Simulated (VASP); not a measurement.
# BaSO4 (F-43m) in VASP: single point with PBEsol

Aim: the single point of BaSO4 with PBEsol.

All numbers are computed with VASP 6.6.1; they aren't measurements. Logs are shortened: lines on timing, memory, paths and dates and some standing lists are left out, and cuts for length are marked.

## 1. The cell of the first run

Symmetry: F-43m, No. 216, cubic system. The conventional cell has a = 7.252 Å, b = 7.252 Å, c = 7.252 Å, α = 90.00°, β = 90.00°, γ = 90.00°. Within 4.0 Å of Ba (site symmetry -43m) lie 12 O at 3.02 Å and 6 S at 3.63 Å. S (site symmetry -43m) has 4 O at 1.49 Å within 2.0 Å. Within 2.0 Å of O (site symmetry 3m) lie 1 S at 1.49 Å.

## 2. Single point, PBEsol

The input, INCAR:

```
SYSTEM = BaSO4
PREC = Accurate
ENCUT = 1340
EDIFF = 1E-6
ISMEAR = 0
SIGMA = 0.02
LREAL = .FALSE.
LASPH = .TRUE.
NELM = 120
ALGO = Normal
ISIF = 2
LWAVE = .FALSE.
LCHARG = .TRUE.
GGA = PS
LELF = .TRUE.
LVHAR = .TRUE.
NBANDS = 29
GGA_COMPAT = .FALSE.
```

The input, KPOINTS:

```
Automatic mesh
0
G
  6 6 6
  0 0 0
```

The input, POSCAR:

```
BaSO4
1.0
    0.0000000000      3.6262428184      3.6262428184
    3.6262428184      0.0000000000      3.6262428184
    3.6262428184      3.6262428184      0.0000000000
Ba S O
1 1 4
Direct
    0.5000000000      0.5000000000      0.5000000000
    0.0000000000      0.0000000000      0.0000000000
    0.1183752384      0.1183752384      0.1183752384
    0.6448742849      0.1183752384      0.1183752384
    0.1183752384      0.6448742849      0.1183752384
    0.1183752384      0.1183752384      0.6448742849
```

Potentials or basis: VASP PAW PBE potentials, release 64 (Ba_sv, S, O_h).

The run is started by

```bash
cat potpaw_PBE.64/Ba_sv/POTCAR potpaw_PBE.64/S/POTCAR potpaw_PBE.64/O_h/POTCAR > POTCAR
mpirun -np 1 vasp_std > vasp.out
```

OUTCAR:

```text
SYSTEM = BaSO4
   PREC = Accurate
   ENCUT = 1340
   EDIFF = 1E-6
   ISMEAR = 0
   LREAL = .FALSE.
   LASPH = .TRUE.
   NELM = 120
   ISIF = 2
   GGA = PS

 ion  position               nearest neighbor table
   1  0.500  0.500  0.500-   6 3.02   5 3.02   4 3.02   3 3.02   3 3.02   3 3.02   6 3.02   4 3.02
                             5 3.02   5 3.02   4 3.02   6 3.02   2 3.63   2 3.63   2 3.63   2 3.63
   2  0.000  0.000  0.000-   4 1.49   5 1.49   6 1.49   3 1.49   1 3.63   1 3.63   1 3.63   1 3.63
                             1 3.63   1 3.63
   3  0.118  0.118  0.118-   2 1.49   1 3.02   1 3.02   1 3.02
   4  0.645  0.118  0.118-   2 1.49   1 3.02   1 3.02   1 3.02
   5  0.118  0.645  0.118-   2 1.49   1 3.02   1 3.02   1 3.02
   6  0.118  0.118  0.645-   2 1.49   1 3.02   1 3.02   1 3.02

  LATTYP: Found a face centered cubic cell.
 ALAT       =     7.2524856368

  Lattice vectors:

 A1 = (   0.0000000000,   3.6262428184,   3.6262428184)
 A2 = (   3.6262428184,   0.0000000000,   3.6262428184)
 A3 = (   3.6262428184,   3.6262428184,   0.0000000000)

Analysis of symmetry for initial positions (statically):
=====================================================================
 Subroutine PRICEL returns:
 Original cell was already a primitive cell.

 Routine SETGRP: Setting up the symmetry group for a
 face centered cubic supercell.

 Subroutine GETGRP returns: Found 24 space group operations
 (whereof 24 operations were pure point group operations)
 out of a pool of 48 trial point group operations.

The static configuration has the point symmetry T_d .

Analysis of symmetry for dynamics (positions and initial velocities):
=====================================================================
 Subroutine PRICEL returns:
 Original cell was already a primitive cell.

 Routine SETGRP: Setting up the symmetry group for a
 face centered cubic supercell.

 Subroutine GETGRP returns: Found 24 space group operations
 (whereof 24 operations were pure point group operations)
 out of a pool of 48 trial point group operations.

The dynamic configuration has the point symmetry T_d .

 Subroutine INISYM returns: Found 24 space group operations
 (whereof 24 operations are pure point group operations),
 and found     1 'primitive' translations

----------------------------------------------------------------------------------------

                                     Primitive cell

  volume of cell :      95.3676

  direct lattice vectors                    reciprocal lattice vectors
     0.000000000  3.626242818  3.626242818    -0.137883762  0.137883762  0.137883762
     3.626242818  0.000000000  3.626242818     0.137883762 -0.137883762  0.137883762
     3.626242818  3.626242818  0.000000000     0.137883762  0.137883762 -0.137883762

  length of vectors
     5.128281774  5.128281774  5.128281774     0.238821680  0.238821680  0.238821680

  position of ions in fractional coordinates (direct lattice)
     0.500000000  0.500000000  0.500000000
     0.000000000  0.000000000  0.000000000
     0.118375238  0.118375238  0.118375238
     0.644874285  0.118375238  0.118375238
     0.118375238  0.644874285  0.118375238
     0.118375238  0.118375238  0.644874285

  ion indices of the primitive-cell ions
   primitive index   ion index
                 1           1
                 2           2
                 3           3
                 4           4
                 5           5
                 6           6

----------------------------------------------------------------------------------------

 KPOINTS: Automatic mesh

Automatic generation of k-mesh.
 Grid dimensions read from file:
 generate k-points for:    6    6    6

 Generating k-lattice:

  Cartesian coordinates                     Fractional coordinates (reciprocal lattice)
    -0.022980627  0.022980627  0.022980627     0.166666667  0.000000000  0.000000000
     0.022980627 -0.022980627  0.022980627     0.000000000  0.166666667  0.000000000
     0.022980627  0.022980627 -0.022980627     0.000000000  0.000000000  0.166666667

  Length of vectors
     0.039803613  0.039803613  0.039803613

  Shift w.r.t. Gamma in fractional coordinates (k-lattice)
     0.000000000  0.000000000  0.000000000

 Subroutine IBZKPT returns following result:
 ===========================================

 Found     16 irreducible k-points:

 Following reciprocal coordinates:
            Coordinates               Weight
  0.000000  0.000000  0.000000      1.000000
  0.166667  0.000000  0.000000      8.000000
  0.333333  0.000000  0.000000      8.000000
  0.500000  0.000000  0.000000      4.000000
  0.166667  0.166667  0.000000      6.000000
  0.333333  0.166667  0.000000     24.000000
[... 8 lines left out ...]
 -0.333333  0.333333  0.166667     24.000000
 -0.333333  0.500000  0.166667     12.000000
   k-points           NKPTS =     16   k-points in BZ     NKDIM =     16   number of bands    NBANDS=     29
   number of dos      NEDOS =    301   number of ions     NIONS =      6
   total plane-waves  NPLWV = 262144
   dimension x,y,z NGX =    64 NGY =   64 NGZ =   64
   dimension x,y,z NGXF=   128 NGYF=  128 NGZF=  128
   ions per type =               1   1   4
   NGX,Y,Z   is equivalent  to a cutoff of  20.75, 20.75, 20.75 a.u.
   NGXF,Y,Z  is equivalent  to a cutoff of  41.49, 41.49, 41.49 a.u.
 SYSTEM =  BaSO4
   PREC   = accura    normal or accurate (medium, high low for compatibility)
   ISTART =      0    job   : 0-new  1-cont  2-samecut
   ICHARG =      2    charge: 1-file 2-atom 10-const
   ISPIN  =      1    spin polarized calculation?
   LNONCOLLINEAR =      F non collinear calculations
   LSORBIT =      F    spin-orbit coupling
   LASPH  =      T    aspherical Exc in radial PAW
   ENCUT  = 1340.0 eV  98.49 Ry    9.92 a.u.  15.31 15.31 15.31*2*pi/ulx,y,z
   NELM   =    120;   NELMIN=  2; NELMDL= -5     # of ELM steps
   EDIFF  = 0.1E-05   stopping-criterion for ELM
   LREAL  =      F    real-space projection
   EDIFFG = 0.1E-04   stopping-criterion for IOM
   NSW    =      0    number of steps for IOM
   IBRION =     -1    ionic relax: 0-MD 1-quasi-New 2-CG
   NFREE  =      0    steps in history (QN), initial steepest desc. (CG)
   ISIF   =      2    stress and relaxation
   ISYM   =      2    0-nonsym 1-usesym 2-fastsym
   POTIM  = 0.5000    time-step for ionic-motion
   TEBEG  =    0.0;   TEEND  =   0.0 temperature during run
   PSTRESS=    0.0 pullay stress
   NELECT =      40.0000    total number of electrons
   NUPDOWN=      -1.0000    fix difference up-down
   EMIN   =  10.00;   EMAX   =-10.00  energy-range for DOS
   EFERMI =   0.00;   METHOD = LEGACY
   ISMEAR =     0;   SIGMA  =   0.02  broadening in eV -4-tet -1-fermi 0-gaus
   EFERMI_NEDOS =   21; number of points for ismear=-14 and -15
   IALGO  =     38    algorithm
   IMIX   =      4    mixing-type and parameters
     AMIX     =   0.40;   BMIX     =  1.00
     AMIX_MAG =   1.60;   BMIX_MAG =  1.00
  volume/ion in A,a.u.               =      15.89       107.26
  Fermi-wavevector in a.u.,A,eV,Ry     =   1.225447  2.315759 20.432153  1.501721
  Thomas-Fermi vector in A             =   2.360485
   LORBIT       =      0    0 simple, 1 ext, 2 COOP (PROOUT), +10 PAW based schemes
   GGA     = PS    functional components
   LHFCALC =     F    Hartree Fock is set to
   AEXX    =    0.0000 exact exchange contribution
   IVDW    =     0    specifies the selected vdW correction
   LEPSILON=     F    determine dielectric tensor
   LRPA    =     F    only Hartree local field effects (RPA)
 non-spin polarized calculation
 Gauss-broadening in eV      SIGMA  =   0.02
  energy-cutoff  :     1340.00
  volume of cell :       95.37
 maximum number of plane-waves:     10777
 NGX is ok and might be reduce to    64
   NGX = 31   NGY = 31   NGZ = 31

 number of electron      40.0000000 magnetization

 Free energy of the ion-electron system (eV)
  ---------------------------------------------------
  ext. energy  EPLUGINS =         0.00000000
  ---------------------------------------------------
  free energy    TOTEN  =       -40.66472239 eV

  energy without entropy =      -40.66472239  energy(sigma->0) =      -40.66472239

 E-fermi :   1.5484     XC(G=0):  -9.3188

 val. band max:        1.4569355660   @ k =   0.5000   0.0000   0.0000
 cond. band min:       5.9973560914   @ k =   0.0000   0.0000   0.0000
 fundamental gap:      4.5404205254
 Fermi energy:         1.5484494184

 k-point     1 :       0.0000    0.0000    0.0000
  band No.  band energies     occupation
      1     -24.1725      2.00000
      2     -21.4076      2.00000
      3     -17.0121      2.00000
      4     -17.0121      2.00000
      5     -17.0121      2.00000
      6      -9.2719      2.00000
[... 21 lines left out ...]
     28      10.4720      0.00000
     29      10.4720      0.00000

 k-point     2 :       0.1667    0.0000    0.0000
  band No.  band energies     occupation
      1     -24.1632      2.00000
      2     -21.4096      2.00000
      3     -17.0545      2.00000
      4     -17.0144      2.00000
      5     -17.0144      2.00000
      6      -9.3282      2.00000
[... 21 lines left out ...]
     28      10.5314      0.00000
     29      10.6829      0.00000

 k-point     3 :       0.3333    0.0000    0.0000
  band No.  band energies     occupation
      1     -24.1444      2.00000
      2     -21.4136      2.00000
      3     -17.1379      2.00000
      4     -17.0191      2.00000
      5     -17.0191      2.00000
      6      -9.4104      2.00000
[... 21 lines left out ...]
     28      11.0832      0.00000
     29      11.0961      0.00000

 k-point     4 :       0.5000    0.0000    0.0000
  band No.  band energies     occupation
      1     -24.1349      2.00000
      2     -21.4156      2.00000
      3     -17.1791      2.00000
      4     -17.0214      2.00000
      5     -17.0214      2.00000
      6      -9.4418      2.00000
[... 341 lines left out ...]
     28      11.1162      0.00000
     29      11.2832      0.00000

 k-point    15 :      -0.3333    0.3333    0.1667
  band No.  band energies     occupation
      1     -24.1301      2.00000
      2     -21.3968      2.00000
      3     -17.2512      2.00000
      4     -17.0400      2.00000
      5     -17.0240      2.00000
      6      -9.3779      2.00000
[... 21 lines left out ...]
     28      11.1294      0.00000
     29      11.1751      0.00000

 k-point    16 :      -0.3333    0.5000    0.1667
  band No.  band energies     occupation
      1     -24.1290      2.00000
      2     -21.3881      2.00000
      3     -17.2755      2.00000
      4     -17.0468      2.00000
      5     -17.0292      2.00000
      6      -9.3349      2.00000
[... 21 lines left out ...]
     28      11.2121      0.00000
     29      11.2194      0.00000

------------------------ aborting loop because EDIFF is reached ----------------------------------------

  FORCE on cell =-STRESS in cart. coord.  units (eV):
  Direction    XX          YY          ZZ          XY          YZ          ZX
  --------------------------------------------------------------------------------------
  -------------------------------------------------------------------------------------
  Total       -0.4595269     -0.4595269     -0.4595269      0.0000000      0.0000000      0.0000000
  in kB       -7.7200640     -7.7200640     -7.7200640      0.0000000      0.0000000      0.0000000
  external PRESSURE =      -7.7200640 kB  Pullay stress =       0.0000000 kB

 VOLUME and BASIS-vectors are now :
 -----------------------------------------------------------------------------
  energy-cutoff  :     1340.00
  volume of cell :       95.37
      direct lattice vectors                 reciprocal lattice vectors
     0.000000000  3.626242818  3.626242818    -0.137883762  0.137883762  0.137883762
     3.626242818  0.000000000  3.626242818     0.137883762 -0.137883762  0.137883762
     3.626242818  3.626242818  0.000000000     0.137883762  0.137883762 -0.137883762

 POSITION                                       TOTAL-FORCE (eV/Angst)
 -----------------------------------------------------------------------------------
      3.62624      3.62624      3.62624        -0.000000     -0.000000     -0.000000
      0.00000      0.00000      0.00000        -0.000000     -0.000000     -0.000000
      0.85851      0.85851      0.85851        -0.181304     -0.181304     -0.181304
      0.85851      2.76773      2.76773        -0.181304      0.181304      0.181304
      2.76773      0.85851      2.76773         0.181304     -0.181304      0.181304
      2.76773      2.76773      0.85851         0.181304      0.181304     -0.181304
 -----------------------------------------------------------------------------------
    total drift:                               -0.000002     -0.000002     -0.000002

  FREE ENERGIE OF THE ION-ELECTRON SYSTEM (eV)
  ---------------------------------------------------
  free  energy   TOTEN  =       -40.6647223915 eV

  energy  without entropy=      -40.6647223915  energy(sigma->0) =      -40.66472239
```

Wall time 3.7 min (1 thread of AMD EPYC 7R13 (Zen 3), shared host); peak memory 0.62 GiB.

What came out:

- Free energy: -40.6647 eV
- Pressure: -0.8 GPa
- Largest force: 0.314 eV/Å
- Band gap on the k mesh: 4.54 eV (least direct gap 4.55 eV)

Forces in eV/Å, atoms in the order of the input:
```
Ba   0.000  0.000  0.000
S    0.000  0.000  0.000
O   -0.181 -0.181 -0.181
O   -0.181  0.181  0.181
O    0.181 -0.181  0.181
O    0.181  0.181 -0.181
```

Caveat: the PAW data sets were made with another functional, which shifts forces and pressure a little; spin-orbit coupling is left out, which moves the levels of the heavy elements. A k mesh can miss the band edges.
